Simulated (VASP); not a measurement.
# Al2Au with r2SCAN + rVV10: from relaxation to properties, part 2 of 4

Wanted: the relaxed cell of Al2Au and its properties. The start is a cell from a database of measured crystal structures.

VASP 6.6.1; r2SCAN with rVV10; plane waves and PAW (Al, Au).

So far. Step 2 (First try): The fault in the input: misspelt tag (EDIF = 1e-07). VASP ignores tags that it doesn't know, so the default applied; correct the spelling.

## (3) Full relaxation (r2SCAN + rVV10)

The start need not lie at this functional's minimum. ISIF = 3 frees volume, shape and positions, and EDIFFG sets the threshold on forces and stress at which the search stops.

INCAR reads:

```
SYSTEM = Al2Au
PREC = Accurate
ENCUT = 400
EDIFF = 1E-06
NELM = 100
ISMEAR = 1
SIGMA = 0.2
LREAL = .FALSE.
ALGO = Normal
METAGGA = R2SCAN
LUSE_VDW = .TRUE.
IVDW_NL = 2
BPARAM = 11.95
CPARAM = 0.0093
LASPH = .TRUE.
NBANDS = 14
LORBIT = 11
LWAVE = .FALSE.
LCHARG = .FALSE.
KPAR = 2
IBRION = 2
NSW = 60
ISIF = 3
EDIFFG = -0.01
```

POSCAR reads:

```
Al2Au
1.0
    0.0000000000      3.0000000000      3.0000000000
    3.0000000000      0.0000000000      3.0000000000
    3.0000000000      3.0000000000      0.0000000000
Al Au
2 1
Direct
    0.2500000000      0.2500000000      0.2500000000
    0.7500000000      0.7500000000      0.7500000000
    0.0000000000      0.0000000000      0.0000000000
```

KPOINTS reads:

```
Automatic mesh
0
Gamma
6 6 6
0 0 0
```

The projector-augmented-wave data sets are Al and Au (PBE family, release 64).

Launch:

```console
$ mpirun -np 2 vasp_std
```

Log:

```text
[banner, memory and clock lines left out]
running    2 mpi-ranks, on    1 nodes
 distrk:  each k-point on    1 cores,    2 groups
 distr:  one band on    1 cores,    1 groups

 POSCAR found type information on POSCAR AlAu
 POSCAR found :  2 types and       3 ions
 [... a notice as in an earlier step ...]

 [... a notice as in an earlier step ...]

 LDA part: xc-table for (None), standard interpolation
 POSCAR, INCAR and KPOINTS ok, starting setup
 FFT: planning ... GRIDC
 FFT: planning ... GRID_SOFT
 FFT: planning ... GRID
 WAVECAR not read
 entering main loop
       N       E                     dE             d eps       ncg     rms          rms(c)
Total rVV10 correction in eV:      0.4122812    23.2542185
Total rVV10 correction in eV:      0.4122812    23.2542185
[... 5 cycles as in an earlier step ...]
Total rVV10 correction in eV:      0.3943075    23.2542183
Total rVV10 correction in eV:      0.3943075    23.2542183
[... 1 cycle as in an earlier step ...]
Total rVV10 correction in eV:      0.3969270    23.2542183
Total rVV10 correction in eV:      0.3969270    23.2542183
[... 1 cycle as in an earlier step ...]
Total rVV10 correction in eV:      0.3980636    23.2542183
Total rVV10 correction in eV:      0.3980636    23.2542183
[... 1 cycle as in an earlier step ...]
Total rVV10 correction in eV:      0.3981304    23.2542183
Total rVV10 correction in eV:      0.3981304    23.2542183
[... 1 cycle as in an earlier step ...]
Total rVV10 correction in eV:      0.3982667    23.2542183
Total rVV10 correction in eV:      0.3982667    23.2542183
[... 1 cycle as in an earlier step ...]
Total rVV10 correction in eV:      0.3984185    23.2542183
Total rVV10 correction in eV:      0.3984185    23.2542183
DAV:  11    -0.651449850470E+02    0.67545E-04   -0.15657E-04   508   0.117E-01    0.175E-02
Total rVV10 correction in eV:      0.3984195    23.2542183
Total rVV10 correction in eV:      0.3984195    23.2542183
DAV:  12    -0.651449938017E+02   -0.87547E-05   -0.45977E-06   580   0.173E-02    0.527E-03
Total rVV10 correction in eV:      0.3984316    23.2542183
Total rVV10 correction in eV:      0.3984316    23.2542183
DAV:  13    -0.651449926547E+02    0.11470E-05   -0.43946E-07   320   0.497E-03    0.126E-03
Total rVV10 correction in eV:      0.3984321    23.2542183
Total rVV10 correction in eV:      0.3984321    23.2542183
DAV:  14    -0.651449919082E+02    0.74655E-06   -0.26492E-08   224   0.145E-03
Total rVV10 correction in eV:      0.3984327    23.2542183
Total rVV10 correction in eV:      0.3984327    23.2542183
Total rVV10 correction in eV:      0.3984326    23.2542183
Total rVV10 correction in eV:      0.3984326    23.2542183
   1 F= -.65144992E+02 E0= -.65144263E+02  d E =-.651450E+02
 curvature:   0.00 expect dE= 0.000E+00 dE for cont linesearch  0.000E+00
 trial: gam= 0.00000 g(F)=  0.288E-45 g(S)=  0.762E-03 ort = 0.000E+00 (trialstep = 0.100E+01)
 search vector abs. value=  0.762E-03
 bond charge predicted
       N       E                     dE             d eps       ncg     rms          rms(c)
Total rVV10 correction in eV:      0.3980851    23.2542183
Total rVV10 correction in eV:      0.3980851    23.2542183
DAV:   1    -0.651511298199E+02   -0.61372E-02   -0.83981E-02   508   0.301E+00    0.516E-01
Total rVV10 correction in eV:      0.3971469    23.2542182
Total rVV10 correction in eV:      0.3971469    23.2542182
DAV:   2    -0.651451488836E+02    0.59809E-02   -0.19133E-02   508   0.161E+00    0.162E-01
Total rVV10 correction in eV:      0.3971770    23.2542182
Total rVV10 correction in eV:      0.3971770    23.2542182
DAV:   3    -0.651451036929E+02    0.45191E-04   -0.46791E-04   454   0.173E-01    0.909E-02
Total rVV10 correction in eV:      0.3971730    23.2542182
Total rVV10 correction in eV:      0.3971730    23.2542182
DAV:   4    -0.651450640163E+02    0.39677E-04   -0.77788E-05   466   0.516E-02    0.272E-02
Total rVV10 correction in eV:      0.3971301    23.2542182
Total rVV10 correction in eV:      0.3971301    23.2542182
DAV:   5    -0.651450653247E+02   -0.13084E-05   -0.14618E-05   546   0.421E-02    0.123E-02
Total rVV10 correction in eV:      0.3971224    23.2542182
Total rVV10 correction in eV:      0.3971224    23.2542182
DAV:   6    -0.651450643904E+02    0.93429E-06   -0.21516E-06   320   0.154E-02
Total rVV10 correction in eV:      0.3971137    23.2542182
Total rVV10 correction in eV:      0.3971137    23.2542182
Total rVV10 correction in eV:      0.3971188    23.2542182
Total rVV10 correction in eV:      0.3971188    23.2542182
   2 F= -.65145064E+02 E0= -.65144403E+02  d E =-.724822E-04
 trial-energy change:   -0.000072  1 .order   -0.000017   -0.000762    0.000728
 step:   0.5663(harm=  0.5114)  dis= 0.00000  next Energy=   -65.145218 (dE=-0.226E-03)
 bond charge predicted
       N       E                     dE             d eps       ncg     rms          rms(c)
Total rVV10 correction in eV:      0.3972702    23.2542182
Total rVV10 correction in eV:      0.3972702    23.2542182
DAV:   1    -0.651463942155E+02   -0.13289E-02   -0.15841E-02   508   0.131E+00    0.227E-01
Total rVV10 correction in eV:      0.3976734    23.2542182
Total rVV10 correction in eV:      0.3976734    23.2542182
DAV:   2    -0.651452475195E+02    0.11467E-02   -0.35613E-03   508   0.695E-01    0.722E-02
Total rVV10 correction in eV:      0.3976624    23.2542182
Total rVV10 correction in eV:      0.3976624    23.2542182
DAV:   3    -0.651452318169E+02    0.15703E-04   -0.85802E-05   454   0.730E-02    0.417E-02
Total rVV10 correction in eV:      0.3976641    23.2542182
Total rVV10 correction in eV:      0.3976641    23.2542182
DAV:   4    -0.651452190450E+02    0.12772E-04   -0.14995E-05   466   0.228E-02    0.117E-02
Total rVV10 correction in eV:      0.3976830    23.2542182
Total rVV10 correction in eV:      0.3976830    23.2542182
DAV:   5    -0.651452176186E+02    0.14264E-05   -0.27964E-06   418   0.187E-02    0.521E-03
Total rVV10 correction in eV:      0.3976858    23.2542182
Total rVV10 correction in eV:      0.3976858    23.2542182
DAV:   6    -0.651452180009E+02   -0.38227E-06   -0.37618E-07   242   0.661E-03
Total rVV10 correction in eV:      0.3976896    23.2542182
Total rVV10 correction in eV:      0.3976896    23.2542182
Total rVV10 correction in eV:      0.3976878    23.2542182
Total rVV10 correction in eV:      0.3976878    23.2542182
   3 F= -.65145218E+02 E0= -.65144528E+02  d E =-.226093E-03
 curvature:  -0.25 expect dE=-0.304E-05 dE for cont linesearch -0.304E-05
 trial: gam= 0.00000 g(F)=  0.191E-46 g(S)=  0.120E-04 ort =-0.958E-04 (trialstep = 0.913E+00)
 search vector abs. value=  0.120E-04
 reached required accuracy - stopping structural energy minimisation
```

The job ended after 67 s (2 MPI ranks of Intel Xeon 6975P-C (Granite Rapids), shared host; peak memory 0.5 GiB; 2 min of CPU time).

OUTCAR, selected parts (step 3):

```text
The static configuration has the point symmetry O_h .

 Found     16 irreducible k-points:

   NELECT =      17.0000    total number of electrons

 E-fermi :   7.6419

 k-point     1 :       0.0000    0.0000    0.0000
  band No.  band energies     occupation
    ...
      2       0.7841      2.00000
      3       0.7841      2.00000
      4       0.7841      2.00000
      5       1.7930      2.00000
      6       1.7930      2.00000
      7      10.6637     -0.00000
      8      10.7834     -0.00000
      9      10.7835     -0.00000
     10      10.7835     -0.00000
     11      11.9400      0.00000
    ...

 k-point     2 :       0.1667    0.0000    0.0000
  band No.  band energies     occupation
    ...
      3       0.8746      2.00000
      4       0.8746      2.00000
      5       1.7810      2.00000
      6       1.7810      2.00000
      7       7.4307      2.05998
      8       9.7580     -0.00000
      9       9.7580     -0.00000
     10      10.8956     -0.00000
     11      12.7463      0.00000
     12      12.7463      0.00000
    ...

  Total        0.0158002      0.0158002      0.0158002      0.0000000      0.0000000      0.0000000
  in kB        0.4704045      0.4704045      0.4704045      0.0000000      0.0000000      0.0000000
  external PRESSURE =       0.4704045 kB  Pullay stress =       0.0000000 kB

  energy-cutoff  :      400.00
  volume of cell :       53.81
      direct lattice vectors                 reciprocal lattice vectors
     0.000000000  2.996566112  2.996566112    -0.166857657  0.166857657  0.166857657
     2.996566112  0.000000000  2.996566112     0.166857657 -0.166857657  0.166857657
     2.996566112  2.996566112 -0.000000000     0.166857657  0.166857657 -0.166857657

 POSITION                                       TOTAL-FORCE (eV/Angst)
 -----------------------------------------------------------------------------------
      1.49828      1.49828      1.49828         0.000000     -0.000000      0.000000
      4.49485      4.49485      4.49485        -0.000000      0.000000      0.000000
      0.00000      0.00000     -0.00000        -0.000000     -0.000000     -0.000000
 -----------------------------------------------------------------------------------
    total drift:                               -0.000000     -0.000000      0.000000

  FREE ENERGIE OF THE ION-ELECTRON SYSTEM (eV)
  ---------------------------------------------------
  free  energy   TOTEN  =       -65.1452180009 eV

  energy  without entropy=      -65.1431483526  energy(sigma->0) =      -65.14452812

 total charge
# of ion       s       p       d       tot
------------------------------------------
    1        0.390   0.373   0.000   0.762
    2        0.390   0.373   0.000   0.762
    3        0.758   0.733   8.532  10.024
--------------------------------------------------
tot          1.538   1.479   8.532  11.548

[... 8 parts as in an earlier step ...]

[... 5 further parts left out ...]
```

CONTCAR:

```
Al2Au
   1.00000000000000
     0.0000000000000000    2.9965661123490781    2.9965661123490781
     2.9965661123490781    0.0000000000000000    2.9965661123490781
     2.9965661123490781    2.9965661123490781   -0.0000000000000000
  Al              Au
     2     1
Direct
     0.2500000000000000    0.2500000000000000    0.2500000000000000
     0.7500000000000000    0.7500000000000000    0.7500000000000000
     0.0000000000000000    0.0000000000000000    0.0000000000000000
```

This run has no spin polarisation. Its electron count is odd, so without a moment it is a metal by construction. The k-mesh is coarse for a metal. The PAW data sets were made with PBE, which is usual practice but a small mismatch for other functionals. The run keeps the 48 symmetry operations of its start, so it cannot find a distortion of lower symmetry.

Step by step:

```csv
step,energy less that of the first step (eV),largest force (eV/Å),pressure (GPa),volume (Å³)
1,0.0000,0.0000,-0.37,54.00
2,-0.0001,0.0000,0.36,53.67
3,-0.0002,0.0000,0.05,53.81
```

```csv
"conventional cell, symmetrised",before,after,change
a (Å),6.000,5.993,-0.1 %
b (Å),6.000,5.993,-0.1 %
c (Å),6.000,5.993,-0.1 %
volume (Å³/atom),18.00,17.94,-0.3 %
```

Final coordinates:

```xyz
3
Lattice="0.0000 2.9966 2.9966 2.9966 0.0000 2.9966 2.9966 2.9966 0.0000" Properties=species:S:1:pos:R:3 pbc="T T T"
Al    1.4983    1.4983    1.4983
Al    4.4948    4.4948    4.4948
Au    0.0000    0.0000    0.0000
```

Numbers from this step:

```
electrons                       : 17
bands                           : 14
irreducible k-points            : 16
symmetry operations             : 48
free energy (TOTEN)             : -65.1452 eV
energy at zero smearing         : -65.1445 eV
Fermi energy                    : 7.642 eV
pressure                        : 0.04704 GPa
metallic                        : yes
SCF cycles over all ionic steps : 26
```

It ends with forces that vanish by symmetry and a pressure of 0.05 GPa. The volume lies -0.3 % from that of the database's start, which holds the thermal and zero-point expansion of its experiment.

(Part 2 of 4 ends here.)

[Lines on the potential files, build, host, timing and source positions are cut from VASP's logs without a mark.]

[Logs are printed without paths, hosts, clocks, repeated set-up lines and the standing remarks that a program may print on its own settings, such as how far it seeks lower states.]

[Hosts, paths, dates, database ids (printed as entryN), source tags and the programs' standing remarks are cut or masked in the printed files.]

[A measured line is paired with the nearest computed mode of its activity, which favours agreement.]

[In band tables of VASP the shares of atoms and orbitals are scaled to a sum of 1 inside the atoms' spheres.]
